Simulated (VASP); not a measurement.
# SnSe (Pnma) in VASP: single point with HSE06+D3(BJ)

Aim: the single point of SnSe with HSE06+D3(BJ).

Everything below comes from runs of VASP 6.6.1. Logs are shortened: lines on timing, memory, paths and dates and some standing lists are left out, and cuts for length are marked.

## Step 1: The cell of the first run

It takes space group Pnma (No. 62, orthorhombic). Conventional cell: a = 11.420 Å, b = 4.190 Å, c = 4.460 Å, α = 90.00°, β = 90.00°, γ = 90.00°. Within 3.6 Å of Sn (site symmetry m) lie 6 Se at 2.69 to 3.51 Å and 2 Sn at 3.60 Å. Within 3.6 Å of Se (site symmetry m) lie 6 Sn at 2.69 to 3.51 Å.

## Step 2: Single point, HSE06+D3(BJ)

POSCAR

```
SnSe
1.0
    0.0000000000      4.1900000000      0.0000000000
    0.0000000000      0.0000000000      4.4600000000
   11.4200000000      0.0000000000      0.0000000000
Sn Se
4 4
Direct
    0.2500000000      0.0910000000      0.1230000000
    0.7500000000      0.5910000000      0.3770000000
    0.2500000000      0.4090000000      0.6230000000
    0.7500000000      0.9090000000      0.8770000000
    0.2500000000      0.0160000000      0.3570000000
    0.7500000000      0.5160000000      0.1430000000
    0.2500000000      0.4840000000      0.8570000000
    0.7500000000      0.9840000000      0.6430000000
```

INCAR.step1

```
SYSTEM = SnSe
  ALGO = Normal
  EDIFF = 1E-5
  ENCUT = 520
  GGA = PE
  ISIF = 2
  ISMEAR = 0
  KPAR = 2
  LASPH = .TRUE.
  LCHARG = .FALSE.
  LREAL = .FALSE.
  LWAVE = .TRUE.
  NBANDS = 50
  NELM = 100
  PREC = Accurate
  SIGMA = 0.01
```

INCAR.step2

```
SYSTEM = SnSe
  ALGO = Normal
  EDIFF = 1E-6
  ENCUT = 520
  GGA = PE
  HFSCREEN = 0.2079
  ISIF = 2
  ISMEAR = 0
  ISTART = 1
  IVDW = 12
  KPAR = 2
  LASPH = .TRUE.
  LCHARG = .FALSE.
  LHFCALC = .TRUE.
  LREAL = .FALSE.
  LWAVE = .FALSE.
  NBANDS = 50
  NELM = 100
  PREC = Accurate
  PRECFOCK = Fast
  SIGMA = 0.01
  VDW_A1 = 0.383
  VDW_A2 = 5.685
  VDW_S6 = 1.0
  VDW_S8 = 2.31
```

KPOINTS

```
k-points
0
G
  3 3 2
  0 0 0
```

Potentials or basis: VASP PAW PBE potentials, release 64 (Sn_d, Se).

Started as:

```sh
$ cat potpaw_PBE.64/Sn_d/POTCAR potpaw_PBE.64/Se/POTCAR > POTCAR
$ cp INCAR.step1 INCAR
$ mpirun -np 2 vasp_std > vasp.out
$ cp INCAR.step2 INCAR
$ mpirun -np 2 vasp_std > vasp.out
```

OUTCAR:

```text
SYSTEM = SnSe
   EDIFF = 1E-6
   ENCUT = 520
   GGA = PE
   HFSCREEN = 0.2079
   ISIF = 2
   ISMEAR = 0
   ISTART = 1
   IVDW = 12
   LASPH = .TRUE.
   LHFCALC = .TRUE.
   LREAL = .FALSE.
   NELM = 100
   PREC = Accurate
   PRECFOCK = Fast
 IVDW          = 12

 ion  position               nearest neighbor table
   1  0.250  0.091  0.123-   5 2.69   6 2.83   6 2.83   4 3.60   4 3.60
   2  0.750  0.591  0.377-   6 2.69   5 2.83   5 2.83   3 3.60   3 3.60
   3  0.250  0.409  0.623-   7 2.69   8 2.83   8 2.83   2 3.60   2 3.60
   4  0.750  0.909  0.877-   8 2.69   7 2.83   7 2.83   1 3.60   1 3.60
   5  0.250  0.016  0.357-   1 2.69   2 2.83   2 2.83
   6  0.750  0.516  0.143-   2 2.69   1 2.83   1 2.83
   7  0.250  0.484  0.857-   3 2.69   4 2.83   4 2.83
   8  0.750  0.984  0.643-   4 2.69   3 2.83   3 2.83

  LATTYP: Found a simple orthorhombic cell.
 ALAT       =     4.1900000000
 B/A-ratio  =     1.0644391408
 C/A-ratio  =     2.7255369928

  Lattice vectors:

 A1 = (   0.0000000000,   4.1900000000,   0.0000000000)
 A2 = (   0.0000000000,   0.0000000000,   4.4600000000)
 A3 = (  11.4200000000,   0.0000000000,   0.0000000000)

Analysis of symmetry for initial positions (statically):
=====================================================================
 Subroutine PRICEL returns:
 Original cell was already a primitive cell.

 Routine SETGRP: Setting up the symmetry group for a
 simple orthorhombic supercell.

 Subroutine GETGRP returns: Found  8 space group operations
 (whereof  2 operations were pure point group operations)
 out of a pool of  8 trial point group operations.

The static configuration has the point symmetry S_2 .
 The point group associated with its full space group is D_2h.

Analysis of symmetry for dynamics (positions and initial velocities):
=====================================================================
 Subroutine PRICEL returns:
 Original cell was already a primitive cell.

 Routine SETGRP: Setting up the symmetry group for a
 simple orthorhombic supercell.

 Subroutine GETGRP returns: Found  8 space group operations
 (whereof  2 operations were pure point group operations)
 out of a pool of  8 trial point group operations.

The dynamic configuration has the point symmetry S_2 .
 The point group associated with its full space group is D_2h.

 Subroutine INISYM returns: Found  8 space group operations
 (whereof  2 operations are pure point group operations),
 and found     1 'primitive' translations

----------------------------------------------------------------------------------------

                                     Primitive cell

  volume of cell :     213.4101

  direct lattice vectors                    reciprocal lattice vectors
     0.000000000  4.190000000  0.000000000     0.000000000  0.238663484  0.000000000
     0.000000000  0.000000000  4.460000000     0.000000000  0.000000000  0.224215247
    11.420000000  0.000000000  0.000000000     0.087565674  0.000000000  0.000000000

  length of vectors
     4.190000000  4.460000000 11.420000000     0.238663484  0.224215247  0.087565674

  position of ions in fractional coordinates (direct lattice)
     0.250000000  0.091000000  0.123000000
     0.750000000  0.591000000  0.377000000
     0.250000000  0.409000000  0.623000000
     0.750000000  0.909000000  0.877000000
     0.250000000  0.016000000  0.357000000
     0.750000000  0.516000000  0.143000000
     0.250000000  0.484000000  0.857000000
     0.750000000  0.984000000  0.643000000

  ion indices of the primitive-cell ions
   primitive index   ion index
                 1           1
                 2           2
                 3           3
                 4           4
                 5           5
                 6           6
                 7           7
                 8           8

----------------------------------------------------------------------------------------

 KPOINTS: k-points

Automatic generation of k-mesh.
 Grid dimensions read from file:
 generate k-points for:    3    3    2

 Generating k-lattice:

  Cartesian coordinates                     Fractional coordinates (reciprocal lattice)
     0.000000000  0.079554495  0.000000000     0.333333333  0.000000000  0.000000000
     0.000000000  0.000000000  0.074738416     0.000000000  0.333333333  0.000000000
     0.043782837  0.000000000  0.000000000     0.000000000  0.000000000  0.500000000

  Length of vectors
     0.079554495  0.074738416  0.043782837

  Shift w.r.t. Gamma in fractional coordinates (k-lattice)
     0.000000000  0.000000000  0.000000000

 Subroutine IBZKPT returns following result:
 ===========================================

 Found      8 irreducible k-points:

 Following reciprocal coordinates:
            Coordinates               Weight
  0.000000  0.000000  0.000000      1.000000
  0.333333  0.000000  0.000000      2.000000
  0.000000  0.333333  0.000000      2.000000
  0.333333  0.333333  0.000000      4.000000
  0.000000  0.000000  0.500000      1.000000
  0.333333  0.000000  0.500000      2.000000
  0.000000  0.333333  0.500000      2.000000
  0.333333  0.333333  0.500000      4.000000
   k-points           NKPTS =      8   k-points in BZ     NKDIM =     18   number of bands    NBANDS=     50
   number of dos      NEDOS =    301   number of ions     NIONS =      8
   total plane-waves  NPLWV = 103680
   dimension x,y,z NGX =    32 NGY =   36 NGZ =   90
   dimension x,y,z NGXF=    64 NGYF=   72 NGZF=  180
   ions per type =               4   4
   NGX,Y,Z   is equivalent  to a cutoff of  12.70, 13.42, 13.10 a.u.
   NGXF,Y,Z  is equivalent  to a cutoff of  25.39, 26.84, 26.20 a.u.
 SYSTEM =  SnSe
   PREC   = accura    normal or accurate (medium, high low for compatibility)
   ISTART =      1    job   : 0-new  1-cont  2-samecut
   ICHARG =      0    charge: 1-file 2-atom 10-const
   ISPIN  =      1    spin polarized calculation?
   LNONCOLLINEAR =      F non collinear calculations
   LSORBIT =      F    spin-orbit coupling
   LASPH  =      T    aspherical Exc in radial PAW
   ENCUT  =  520.0 eV  38.22 Ry    6.18 a.u.   7.79  8.29 21.23*2*pi/ulx,y,z
   NELM   =    100;   NELMIN=  2; NELMDL=  0     # of ELM steps
   EDIFF  = 0.1E-05   stopping-criterion for ELM
   LREAL  =      F    real-space projection
   EDIFFG = 0.1E-04   stopping-criterion for IOM
   NSW    =      0    number of steps for IOM
   IBRION =     -1    ionic relax: 0-MD 1-quasi-New 2-CG
   NFREE  =      0    steps in history (QN), initial steepest desc. (CG)
   ISIF   =      2    stress and relaxation
   ISYM   =      3    0-nonsym 1-usesym 2-fastsym
   POTIM  = 0.5000    time-step for ionic-motion
   TEBEG  =    0.0;   TEEND  =   0.0 temperature during run
   PSTRESS=    0.0 pullay stress
   NELECT =      80.0000    total number of electrons
   NUPDOWN=      -1.0000    fix difference up-down
   EMIN   =  10.00;   EMAX   =-10.00  energy-range for DOS
   EFERMI =   0.00;   METHOD = LEGACY
   ISMEAR =     0;   SIGMA  =   0.01  broadening in eV -4-tet -1-fermi 0-gaus
   EFERMI_NEDOS =   21; number of points for ismear=-14 and -15
   IALGO  =     38    algorithm
   IMIX   =      1    mixing-type and parameters
     AMIX     =   0.40;   BMIX     =  1.00
     AMIX_MAG =   1.60;   BMIX_MAG =  1.00
  volume/ion in A,a.u.               =      26.68       180.02
  Fermi-wavevector in a.u.,A,eV,Ry     =   1.180411  2.230653 18.957944  1.393370
  Thomas-Fermi vector in A             =   2.316704
   LORBIT       =      0    0 simple, 1 ext, 2 COOP (PROOUT), +10 PAW based schemes
   GGA     = PE    functional components
   LHFCALC =     T    Hartree Fock is set to
   PRECFOCK=fast      Normal, Fast or Accurate (Low or Medium for compatibility)
   ENCUT4O =  -1.0   cutoff for four orbital integrals eV
   NKREDX  =     1    reduce k-point grid by
   NKREDY  =     1    reduce k-point grid by
   NKREDZ  =     1    reduce k-point grid by
   AEXX    =    0.2500 exact exchange contribution
   HFSCREEN=    0.2079 screening length (either q_TF or 0.3 A-1)
   HFSCREENC=   0.2079 screening length for correlation (either q_TF or 0.3 A-1)
   ENCUTFOCK=  -1.0 apply spherical cutoff to Coloumb kernel
   IVDW    =    12    specifies the selected vdW correction
   LEPSILON=     F    determine dielectric tensor
   LRPA    =     F    only Hartree local field effects (RPA)
 non-spin polarized calculation
 Gauss-broadening in eV      SIGMA  =   0.01
  energy-cutoff  :      520.00
  volume of cell :      213.41
 maximum number of plane-waves:      5769
 NGX is ok and might be reduce to    32
  NGX = 18; NGY = 20; NGZ = 50

 number of electron      80.0000000 magnetization

 Free energy of the ion-electron system (eV)
  ---------------------------------------------------
  ext. energy  EPLUGINS =         0.00000000
  ---------------------------------------------------
  free energy    TOTEN  =       -39.25751362 eV

  energy without entropy =      -39.25751362  energy(sigma->0) =      -39.25751362

 E-fermi :   5.2400     XC(G=0):  -8.0717

 val. band max:        5.1842471796   @ k =   0.0000   0.3333   0.0000
 cond. band min:       6.1555662404   @ k =   0.3333   0.0000   0.0000
 fundamental gap:      0.9713190608
 Fermi energy:         5.2400203268

 k-point     1 :       0.0000    0.0000    0.0000
  band No.  band energies     occupation
      1     -18.3676      2.00000
      2     -18.3567      2.00000
      3     -18.3554      2.00000
      4     -18.3529      2.00000
      5     -18.3515      2.00000
      6     -18.3510      2.00000
[... 42 lines left out ...]
     49      10.4992      0.00000
     50      10.5855      0.00000

 k-point     2 :       0.3333    0.0000    0.0000
  band No.  band energies     occupation
      1     -18.3647      2.00000
      2     -18.3631      2.00000
      3     -18.3628      2.00000
      4     -18.3599      2.00000
      5     -18.3445      2.00000
      6     -18.3429      2.00000
[... 310 lines left out ...]
 k-point     8 :       0.3333    0.3333    0.5000
  band No.  band energies     occupation
      1     -18.3720      2.00000
      2     -18.3720      2.00000
      3     -18.3688      2.00000
      4     -18.3688      2.00000
      5     -18.3407      2.00000
      6     -18.3407      2.00000
[... 42 lines left out ...]
     49      10.4330      0.00000
     50      10.4330      0.00000

------------------------ aborting loop because EDIFF is reached ----------------------------------------

 Edisp (eV)   -3.70262

 E8    (eV) :    -2.4743

  FORCE on cell =-STRESS in cart. coord.  units (eV):
  Direction    XX          YY          ZZ          XY          YZ          ZX
  --------------------------------------------------------------------------------------
  -------------------------------------------------------------------------------------
  Total       0.33744    -3.33656    -4.65733     0.00000     0.00000     0.00000
  in kB       2.53332   -25.04923   -34.96492     0.00000     0.00000     0.00000
  external pressure =      -19.16 kB  Pullay stress =        0.00 kB

 VOLUME and BASIS-vectors are now :
 -----------------------------------------------------------------------------
  energy-cutoff  :      520.00
  volume of cell :      213.41
      direct lattice vectors                 reciprocal lattice vectors
     0.000000000  4.190000000  0.000000000     0.000000000  0.238663484  0.000000000
     0.000000000  0.000000000  4.460000000     0.000000000  0.000000000  0.224215247
    11.420000000  0.000000000  0.000000000     0.087565674  0.000000000  0.000000000

 POSITION                                       TOTAL-FORCE (eV/Angst)
 -----------------------------------------------------------------------------------
      1.40466      1.04750      0.40586        -0.111874      0.000000      0.203092
      4.30534      3.14250      2.63586         0.111874      0.000000      0.203092
      7.11466      1.04750      1.82414        -0.111874      0.000000     -0.203092
     10.01534      3.14250      4.05414         0.111874      0.000000     -0.203092
      4.07694      1.04750      0.07136         0.170337      0.000000     -0.208553
      1.63306      3.14250      2.30136        -0.170337     -0.000000     -0.208553
      9.78694      1.04750      2.15864         0.170337      0.000000      0.208553
      7.34306      3.14250      4.38864        -0.170337      0.000000      0.208553
 -----------------------------------------------------------------------------------
    total drift:                                0.000000      0.000000     -0.000000

  FREE ENERGIE OF THE ION-ELECTRON SYSTEM (eV)
  ---------------------------------------------------
  free  energy   TOTEN  =       -42.9601311566 eV

  energy  without entropy=      -42.9601311566  energy(sigma->0) =      -42.96013116
```

It took 27 min on 2 MPI ranks of Intel Xeon Platinum 8124M at 3.00GHz (Skylake/Cascade Lake), shared host; peak memory 0.49 GiB.

Results:

```
Free energy                : -42.9601 eV
Pressure                   : -1.9 GPa
Largest force              : 0.269 eV/Å
Band gap on the k mesh     : 0.97 eV (least direct gap 1.12 eV)
Dispersion energy per atom : -0.463 eV
```

Forces on the atoms (eV/Å):
```
Sn  -0.112  0.000  0.203
Sn   0.112  0.000  0.203
Sn  -0.112  0.000 -0.203
Sn   0.112  0.000 -0.203
Se   0.170  0.000 -0.209
Se  -0.170  0.000 -0.209
Se   0.170  0.000  0.209
Se  -0.170  0.000  0.209
```

Levels at points of the mesh, in eV from the valence-band top:
| k point | band 37 | band 38 | band 39 | band 40 | band 41 | band 42 | band 43 | band 44 |
| --- | --- | --- | --- | --- | --- | --- | --- | --- |
| (0.00, 0.00, 0.00) | -1.83 | -1.34 | -0.93 | -0.67 | 1.22 | 3.58 | 3.58 | 3.58 |
| (0.00, 0.00, 0.50) | -2.13 | -2.13 | -0.77 | -0.77 | 3.17 | 3.17 | 3.40 | 3.40 |

Caveat: the k points lie up to 0.50 Å⁻¹ apart; the PAW data sets were made with another functional, which shifts forces and pressure a little; spin-orbit coupling is left out, which moves the levels of the heavy elements.
